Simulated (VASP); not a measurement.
# MoPd2 (Immm) in VASP: notebook

MoPd2 is run at these levels: PBEsol; tasks: single point.

All numbers are computed with VASP 6.6.1; they aren't measurements. Logs are shortened: lines on timing, memory, paths and dates and some standing lists are left out, and cuts for length are marked.

### Step 1. The cell of the first run

Symmetry: Immm, No. 71, orthorhombic system. The conventional cell has a = 2.729 Å, b = 3.918 Å, c = 8.172 Å, α = 90.00°, β = 90.00°, γ = 90.00°. Within 3.6 Å of Pd (site symmetry mm2) lie 7 Pd at 2.70 to 2.76 Å and 5 Mo at 2.74 Å. Within 3.6 Å of Mo (site symmetry mmm) lie 2 Mo at 2.73 Å and 10 Pd at 2.74 Å.

### Step 2. Single point, PBEsol (14.56 Å³/atom)

Contents of INCAR:

```
SYSTEM = MoPd2
ALGO = Fast
EDIFF = 1E-6
ENCUT = 520
GGA = PS
ISIF = 2
ISMEAR = -1
LASPH = .TRUE.
LCHARG = .FALSE.
LREAL = .FALSE.
LWAVE = .FALSE.
NBANDS = 24
NELM = 60
PREC = Accurate
SIGMA = 0.05
```

Contents of KPOINTS:

```
k-points
0
G
  12 12 12
  0 0 0
```

Contents of POSCAR:

```
MoPd2
1.0
   -1.3643177273      1.9587992236      4.0861994269
    1.3643177273     -1.9587992236      4.0861994269
    1.3643177273      1.9587992236     -4.0861994269
Pd Mo
2 1
Direct
    0.6652031200      0.6652031200      0.0000000000
    0.3347968800      0.3347968800      0.0000000000
    0.0000000000      0.0000000000      0.0000000000
```

Potentials or basis: VASP PAW PBE potentials, release 64 (Pd, Mo_sv).

Launch:

```
$ cat potpaw_PBE.64/Pd/POTCAR potpaw_PBE.64/Mo_sv/POTCAR > POTCAR
$ mpirun -np 1 vasp_std > vasp.out
```

OUTCAR:

```text
SYSTEM = MoPd2
   EDIFF = 1E-6
   ENCUT = 520
   GGA = PS
   ISIF = 2
   ISMEAR = -1
   LASPH = .TRUE.
   LREAL = .FALSE.
   NELM = 60
   PREC = Accurate

 ion  position               nearest neighbor table
   1  0.665  0.665  0.000-   2 2.70   3 2.74   3 2.74   3 2.74   3 2.74   3 2.74   2 2.76   2 2.76
                             2 2.76   2 2.76
   2  0.335  0.335  0.000-   1 2.70   3 2.74   3 2.74   3 2.74   3 2.74   3 2.74   1 2.76   1 2.76
                             1 2.76   1 2.76
   3  0.000  0.000  0.000-   1 2.74   2 2.74   1 2.74   2 2.74   1 2.74   1 2.74   1 2.74   2 2.74
                             2 2.74   2 2.74

  LATTYP: Found a body centered orthorhombic cell.
 ALAT       =     2.7286354546
 B/A-ratio  =     1.4357353748
 C/A-ratio  =     2.9950497198

  Lattice vectors:

 A1 = (  -1.3643177273,   1.9587992236,   4.0861994269)
 A2 = (   1.3643177273,  -1.9587992236,   4.0861994269)
 A3 = (   1.3643177273,   1.9587992236,  -4.0861994269)

Analysis of symmetry for initial positions (statically):
=====================================================================
 Subroutine PRICEL returns:
 Original cell was already a primitive cell.

 Routine SETGRP: Setting up the symmetry group for a
 body centered orthorhombic supercell.

 Subroutine GETGRP returns: Found  8 space group operations
 (whereof  8 operations were pure point group operations)
 out of a pool of  8 trial point group operations.

The static configuration has the point symmetry D_2h.

Analysis of symmetry for dynamics (positions and initial velocities):
=====================================================================
 Subroutine PRICEL returns:
 Original cell was already a primitive cell.

 Routine SETGRP: Setting up the symmetry group for a
 body centered orthorhombic supercell.

 Subroutine GETGRP returns: Found  8 space group operations
 (whereof  8 operations were pure point group operations)
 out of a pool of  8 trial point group operations.

The dynamic configuration has the point symmetry D_2h.

 Subroutine INISYM returns: Found  8 space group operations
 (whereof  8 operations are pure point group operations),
 and found     1 'primitive' translations

----------------------------------------------------------------------------------------

                                     Primitive cell

  volume of cell :      43.6802

  direct lattice vectors                    reciprocal lattice vectors
    -1.364317727  1.958799224  4.086199427     0.000000000  0.255258423  0.122363093
     1.364317727 -1.958799224  4.086199427     0.366483547  0.000000000  0.122363093
     1.364317727  1.958799224 -4.086199427     0.366483547  0.255258423  0.000000000

  length of vectors
     4.732365478  4.732365478  4.732365478     0.283071703  0.386371475  0.446617345

  position of ions in fractional coordinates (direct lattice)
     0.665203120  0.665203120  0.000000000
     0.334796880  0.334796880  0.000000000
     0.000000000  0.000000000  0.000000000

  ion indices of the primitive-cell ions
   primitive index   ion index
                 1           1
                 2           2
                 3           3

----------------------------------------------------------------------------------------

 KPOINTS: k-points

Automatic generation of k-mesh.
 Grid dimensions read from file:
 generate k-points for:   12   12   12

 Generating k-lattice:

  Cartesian coordinates                     Fractional coordinates (reciprocal lattice)
     0.000000000  0.021271535  0.010196924     0.083333333  0.000000000 -0.000000000
     0.030540296  0.000000000  0.010196924     0.000000000  0.083333333  0.000000000
     0.030540296  0.021271535  0.000000000    -0.000000000  0.000000000  0.083333333

  Length of vectors
     0.023589309  0.032197623  0.037218112

  Shift w.r.t. Gamma in fractional coordinates (k-lattice)
     0.000000000  0.000000000  0.000000000

 Subroutine IBZKPT returns following result:
 ===========================================

 Found    280 irreducible k-points:

 Following reciprocal coordinates:
            Coordinates               Weight
  0.000000  0.000000  0.000000      1.000000
  0.083333 -0.000000  0.000000      4.000000
  0.166667 -0.000000  0.000000      4.000000
  0.250000 -0.000000  0.000000      4.000000
  0.333333 -0.000000  0.000000      4.000000
  0.416667 -0.000000  0.000000      4.000000
[... 16 lines left out ...]
  0.250000  0.166667  0.000000      8.000000
  0.333333  0.166667  0.000000      8.000000
 [... further k-points ...]
   k-points           NKPTS =    280   k-points in BZ     NKDIM =    280   number of bands    NBANDS=     24
   number of dos      NEDOS =    301   number of ions     NIONS =      3
   total plane-waves  NPLWV =  46656
   dimension x,y,z NGX =    36 NGY =   36 NGZ =   36
   dimension x,y,z NGXF=    72 NGYF=   72 NGZF=   72
   ions per type =               2   1
   NGX,Y,Z   is equivalent  to a cutoff of  12.65, 12.65, 12.65 a.u.
   NGXF,Y,Z  is equivalent  to a cutoff of  25.29, 25.29, 25.29 a.u.
 SYSTEM =  MoPd2
   PREC   = accura    normal or accurate (medium, high low for compatibility)
   ISTART =      0    job   : 0-new  1-cont  2-samecut
   ICHARG =      2    charge: 1-file 2-atom 10-const
   ISPIN  =      1    spin polarized calculation?
   LNONCOLLINEAR =      F non collinear calculations
   LSORBIT =      F    spin-orbit coupling
   LASPH  =      T    aspherical Exc in radial PAW
   ENCUT  =  520.0 eV  38.22 Ry    6.18 a.u.   8.80  8.80  8.80*2*pi/ulx,y,z
   NELM   =     60;   NELMIN=  2; NELMDL= -5     # of ELM steps
   EDIFF  = 0.1E-05   stopping-criterion for ELM
   LREAL  =      F    real-space projection
   EDIFFG = 0.1E-04   stopping-criterion for IOM
   NSW    =      0    number of steps for IOM
   IBRION =     -1    ionic relax: 0-MD 1-quasi-New 2-CG
   NFREE  =      0    steps in history (QN), initial steepest desc. (CG)
   ISIF   =      2    stress and relaxation
   ISYM   =      2    0-nonsym 1-usesym 2-fastsym
   POTIM  = 0.5000    time-step for ionic-motion
   TEBEG  =    0.0;   TEEND  =   0.0 temperature during run
   PSTRESS=    0.0 pullay stress
   NELECT =      34.0000    total number of electrons
   NUPDOWN=      -1.0000    fix difference up-down
   EMIN   =  10.00;   EMAX   =-10.00  energy-range for DOS
   EFERMI =   0.00;   METHOD = LEGACY
   ISMEAR =    -1;   SIGMA  =   0.05  broadening in eV -4-tet -1-fermi 0-gaus
   EFERMI_NEDOS =   21; number of points for ismear=-14 and -15
   IALGO  =     68    algorithm
   IMIX   =      4    mixing-type and parameters
     AMIX     =   0.40;   BMIX     =  1.00
     AMIX_MAG =   1.60;   BMIX_MAG =  1.00
  volume/ion in A,a.u.               =      14.56        98.26
  Fermi-wavevector in a.u.,A,eV,Ry     =   1.505935  2.845804 30.855827  2.267839
  Thomas-Fermi vector in A             =   2.616718
   LORBIT       =      0    0 simple, 1 ext, 2 COOP (PROOUT), +10 PAW based schemes
   GGA     = PS    functional components
   LHFCALC =     F    Hartree Fock is set to
   AEXX    =    0.0000 exact exchange contribution
   IVDW    =     0    specifies the selected vdW correction
   LEPSILON=     F    determine dielectric tensor
   LRPA    =     F    only Hartree local field effects (RPA)
 non-spin polarized calculation
 RMM-DIIS sequential band-by-band and
  energy-cutoff  :      520.00
  volume of cell :       43.68
 maximum number of plane-waves:      1191
   NGX = 17   NGY = 17   NGZ = 17

 number of electron      33.9999999 magnetization

 Free energy of the ion-electron system (eV)
  ---------------------------------------------------
  ext. energy  EPLUGINS =         0.00000000
  ---------------------------------------------------
  free energy    TOTEN  =       -24.13869242 eV

  energy without entropy =      -24.12033424  energy(sigma->0) =      -24.12951333

 E-fermi :  11.6119     XC(G=0): -13.6511

 val. band max:       11.6114072514   @ k =  -0.0833   0.2500   0.0833
 cond. band min:      11.6132759711   @ k =   0.4167  -0.0833   0.0833
 fundamental gap:      0.0018687198
 Fermi energy:        11.6119105882

 k-point     1 :       0.0000    0.0000    0.0000
  band No.  band energies     occupation
      1     -49.6755      2.00000
      2     -23.8397      2.00000
      3     -23.7835      2.00000
      4     -23.1821      2.00000
      5       3.6677      2.00000
      6       6.3532      2.00000
[... 16 lines left out ...]
     23      20.5391      0.00000
     24      21.4896      0.00000

 k-point     2 :       0.0833   -0.0000    0.0000
  band No.  band energies     occupation
      1     -49.6754      2.00000
      2     -23.8396      2.00000
      3     -23.7851      2.00000
      4     -23.1821      2.00000
      5       3.7780      2.00000
      6       6.3179      2.00000
[... 16 lines left out ...]
     23      19.7764      0.00000
     24      20.6744      0.00000

 k-point     3 :       0.1667   -0.0000    0.0000
  band No.  band energies     occupation
      1     -49.6751      2.00000
      2     -23.8391      2.00000
      3     -23.7896      2.00000
      4     -23.1821      2.00000
      5       4.0986      2.00000
      6       6.2517      2.00000
[... 16 lines left out ...]
     23      19.7237      0.00000
     24      20.5922      0.00000

 k-point     4 :       0.2500   -0.0000    0.0000
  band No.  band energies     occupation
      1     -49.6746      2.00000
      2     -23.8386      2.00000
      3     -23.7955      2.00000
      4     -23.1821      2.00000
      5       4.5945      2.00000
      6       6.1230      2.00000
[... 16 lines left out ...]
     23      19.9105      0.00000
     24      21.3319      0.00000

 k-point     5 :       0.3333   -0.0000    0.0000
  band No.  band energies     occupation
      1     -49.6742      2.00000
      2     -23.8381      2.00000
      3     -23.8013      2.00000
      4     -23.1821      2.00000
      5       5.1926      2.00000
      6       5.8220      2.00000
[... 16 lines left out ...]
     23      20.0131      0.00000
     24      22.6105      0.00000

 k-point     6 :       0.4167   -0.0000    0.0000
  band No.  band energies     occupation
      1     -49.6738      2.00000
      2     -23.8378      2.00000
      3     -23.8055      2.00000
      4     -23.1821      2.00000
      5       5.5544      2.00000
      6       5.7843      2.00000
[... 16 lines left out ...]
     23      20.0862      0.00000
     24      23.9833      0.00000
[... 379 lines left out ...]
 k-point    21 :       0.0833    0.1667   -0.0000
  band No.  band energies     occupation
      1     -49.6476      2.00000
      2     -23.8134      2.00000
      3     -23.7586      2.00000
      4     -23.4259      2.00000
      5       4.6071      2.00000
      6       6.5079      2.00000
[... 16 lines left out ...]
     23      20.6473      0.00000
     24      21.9923      0.00000

 k-point    22 :       0.1667    0.1667    0.0000
  band No.  band energies     occupation
      1     -49.6473      2.00000
      2     -23.8135      2.00000
      3     -23.7625      2.00000
      4     -23.4256      2.00000
      5       4.9429      2.00000
      6       6.5119      2.00000
[... 16 lines left out ...]
     23      20.7978      0.00000
     24      22.3332      0.00000

 k-point    23 :       0.2500    0.1667    0.0000
  band No.  band energies     occupation
      1     -49.6470      2.00000
      2     -23.8133      2.00000
      3     -23.7679      2.00000
      4     -23.4253      2.00000
      5       5.4164      2.00000
      6       6.2704      2.00000
[... 16 lines left out ...]
     23      20.6055      0.00000
     24      23.4256      0.00000

 k-point    24 :       0.3333    0.1667    0.0000
  band No.  band energies     occupation
      1     -49.6466      2.00000
      2     -23.8129      2.00000
      3     -23.7733      2.00000
      4     -23.4250      2.00000
      5       5.9538      2.00000
      6       6.1072      2.00000
[... 16 lines left out ...]
     23      20.4769      0.00000
     24      24.3999      0.00000

 [... further k-points ...]
[... 5 lines left out ...]
  --------------------------------------------------------------------------------------
  -------------------------------------------------------------------------------------
  Total       -0.0941921     -0.1891678     -0.2129851     -0.0000000      0.0000000      0.0000000
  in kB       -3.4549358     -6.9386136     -7.8122276     -0.0000000      0.0000000      0.0000000
  external PRESSURE =      -6.0685923 kB  Pullay stress =       0.0000000 kB

 VOLUME and BASIS-vectors are now :
 -----------------------------------------------------------------------------
  energy-cutoff  :      520.00
  volume of cell :       43.68
      direct lattice vectors                 reciprocal lattice vectors
    -1.364317727  1.958799224  4.086199427     0.000000000  0.255258423  0.122363093
     1.364317727 -1.958799224  4.086199427     0.366483547  0.000000000  0.122363093
     1.364317727  1.958799224 -4.086199427     0.366483547  0.255258423  0.000000000

 POSITION                                       TOTAL-FORCE (eV/Angst)
 -----------------------------------------------------------------------------------
      0.00000      0.00000      5.43631        -0.000000     -0.000000      0.003809
      0.00000      0.00000      2.73609         0.000000      0.000000     -0.003809
      0.00000      0.00000      0.00000         0.000000      0.000000     -0.000000
 -----------------------------------------------------------------------------------
    total drift:                                0.000000      0.000000      0.000000

  FREE ENERGIE OF THE ION-ELECTRON SYSTEM (eV)
  ---------------------------------------------------
  free  energy   TOTEN  =       -24.1386924162 eV

  energy  without entropy=      -24.1203342355  energy(sigma->0) =      -24.12951333
```

Wall time 11 min (1 thread of Intel Xeon 8259CL, shared host); peak memory 0.42 GiB.

What came out:

* Free energy: -24.1387 eV
* Pressure: -0.6 GPa
* Largest force: 0.004 eV/Å
* Band gap on the k mesh: zero (bands 17 and 18 overlap by 2.15 eV)

Forces on the atoms (eV/Å):
```
Pd   0.000  0.000  0.004
Pd   0.000  0.000 -0.004
Mo   0.000  0.000  0.000
```

Caveat: the PAW data sets were made with another functional, which shifts forces and pressure a little.

### Step 3. Single point, PBEsol

This run uses another cell than the first one, of 14.86 Å³/atom.

Contents of INCAR:

```
PREC = Accurate
ENCUT = 520
EDIFF = 1E-6
ISMEAR = -1
SIGMA = 0.05
LREAL = False
LASPH = True
NELM = 80
ALGO = Fast
ISIF = 2
LWAVE = False
LCHARG = False
GGA = PS
NBANDS = 24
```

Contents of KPOINTS:

```
Automatic mesh
0
Gamma
  12 12 12
```

Contents of POSCAR:

```
MoPd2
1.0
   -1.3735363700      1.9720347550      4.1138097200
    1.3735363700     -1.9720347550      4.1138097200
    1.3735363700      1.9720347550     -4.1138097200
Pd Mo
2 1
Direct
    0.6652031200      0.6652031200      0.0000000000
    0.3347968800      0.3347968800      0.0000000000
    0.0000000000      0.0000000000      0.0000000000
```

Potentials or basis: VASP PAW PBE potentials, release 64 (Pd, Mo_sv).

Launch:

```
$ cat potpaw_PBE.64/Pd/POTCAR potpaw_PBE.64/Mo_sv/POTCAR > POTCAR
$ mpirun -np 1 vasp_std > vasp.out
```

OUTCAR:

```text
PREC = Accurate
   ENCUT = 520
   EDIFF = 1E-6
   ISMEAR = -1
   LREAL = False
   LASPH = True
   NELM = 80
   ISIF = 2
   GGA = PS

 ion  position               nearest neighbor table
   1  0.665  0.665  0.000-   2 2.72   3 2.75   3 2.76   3 2.76   3 2.76   3 2.76   2 2.78   2 2.78
                             2 2.78   2 2.78
   2  0.335  0.335  0.000-   1 2.72   3 2.75   3 2.76   3 2.76   3 2.76   3 2.76   1 2.78   1 2.78
                             1 2.78   1 2.78
   3  0.000  0.000  0.000-   1 2.75   2 2.75   1 2.76   2 2.76   1 2.76   1 2.76   1 2.76   2 2.76
                             2 2.76   2 2.76

[... 841 lines left out ...]

 [... further k-points ...]
[... 5 lines left out ...]
  --------------------------------------------------------------------------------------
  -------------------------------------------------------------------------------------
  Total       -1.4116354     -1.5209014     -1.5464947      0.0000000      0.0000000      0.0000000
  in kB      -50.7427753    -54.6704599    -55.5904376      0.0000000      0.0000000      0.0000000
  external PRESSURE =     -53.6678909 kB  Pullay stress =       0.0000000 kB

 VOLUME and BASIS-vectors are now :
 -----------------------------------------------------------------------------
  energy-cutoff  :      520.00
  volume of cell :       44.57
      direct lattice vectors                 reciprocal lattice vectors
    -1.373536370  1.972034755  4.113809720     0.000000000  0.253545227  0.121541839
     1.373536370 -1.972034755  4.113809720     0.364023852  0.000000000  0.121541839
     1.373536370  1.972034755 -4.113809720     0.364023852  0.253545227  0.000000000

 POSITION                                       TOTAL-FORCE (eV/Angst)
 -----------------------------------------------------------------------------------
      0.00000      0.00000      5.47304        -0.000000     -0.000000     -0.018018
      0.00000      0.00000      2.75458         0.000000      0.000000      0.018018
      0.00000      0.00000      0.00000         0.000000      0.000000      0.000000
 -----------------------------------------------------------------------------------
    total drift:                                0.000000      0.000000      0.000000

  FREE ENERGIE OF THE ION-ELECTRON SYSTEM (eV)
  ---------------------------------------------------
  free  energy   TOTEN  =       -24.1223780684 eV

  energy  without entropy=      -24.1036340259  energy(sigma->0) =      -24.11300605
```

OSZICAR:

```text
N       E                     dE             d eps       ncg     rms          rms(c)
DAV:   1     0.251171465721E+03    0.25117E+03   -0.18094E+04 13440   0.143E+03
DAV:   2    -0.206420881133E+02   -0.27181E+03   -0.25962E+03 15472   0.374E+02
DAV:   3    -0.260142029760E+02   -0.53721E+01   -0.53231E+01 15696   0.564E+01
DAV:   4    -0.260461043886E+02   -0.31901E-01   -0.31898E-01 15520   0.431E+00
DAV:   5    -0.260465685607E+02   -0.46417E-03   -0.46417E-03 16376   0.554E-01    0.185E+01
RMM:   6    -0.242685410431E+02    0.17780E+01   -0.36002E+00 13511   0.138E+01    0.594E+00
RMM:   7    -0.241392307365E+02    0.12931E+00   -0.69135E-01 14061   0.513E+00    0.221E+00
RMM:   8    -0.241343522189E+02    0.48785E-02   -0.71441E-02 14577   0.195E+00    0.121E+00
RMM:   9    -0.241254740668E+02    0.88782E-02   -0.20187E-02 13989   0.994E-01    0.395E-01
RMM:  10    -0.241223538298E+02    0.31202E-02   -0.63087E-03 14396   0.547E-01    0.126E-01
RMM:  11    -0.241223714639E+02   -0.17634E-04   -0.59404E-04 15230   0.159E-01    0.609E-02
RMM:  12    -0.241223783726E+02   -0.69086E-05   -0.12728E-04 15209   0.726E-02    0.207E-02
RMM:  13    -0.241223770740E+02    0.12985E-05   -0.26535E-05 15014   0.344E-02    0.477E-03
RMM:  14    -0.241223780684E+02   -0.99441E-06   -0.80226E-06 13840   0.161E-02
   1 F= -.24122378E+02 E0= -.24113006E+02  d E =-.187440E-01
```

stdout:

```text
POSCAR found type information on POSCAR PdMo
 POSCAR found :  2 types and       3 ions
 scaLAPACK will be used
 -----------------------------------------------------------------------------
|                                                                             |
|                                                                             |
|     You enforced a specific xc type in the INCAR file but a different       |
|     I HOPE YOU KNOW WHAT YOU ARE DOING!                                     |
|                                                                             |
 -----------------------------------------------------------------------------

 LDA part: xc-table for (Slater+PW92), standard interpolation
 POSCAR, INCAR and KPOINTS ok, starting setup
 FFT: planning ... GRIDC
 FFT: planning ... GRID_SOFT
 FFT: planning ... GRID
 WAVECAR not read
 entering main loop
```

It took 9.7 min on 1 thread of Intel Xeon 8259CL, shared host; peak memory 0.43 GiB.

What came out:

| Property | Result |
| --- | --- |
| Free energy | -24.1224 eV |
| Pressure | -5.4 GPa |
| Largest force | 0.018 eV/Å |
| Band gap on the k mesh | zero (bands 17 and 18 overlap by 2.10 eV) |

Forces on the atoms (eV/Å):
```
Pd   0.000  0.000 -0.018
Pd   0.000  0.000  0.018
Mo   0.000  0.000  0.000
```

Caveat: the cell stands under tension; the PAW data sets were made with another functional, which shifts forces and pressure a little.

(Part 1 of 2 ends here.)
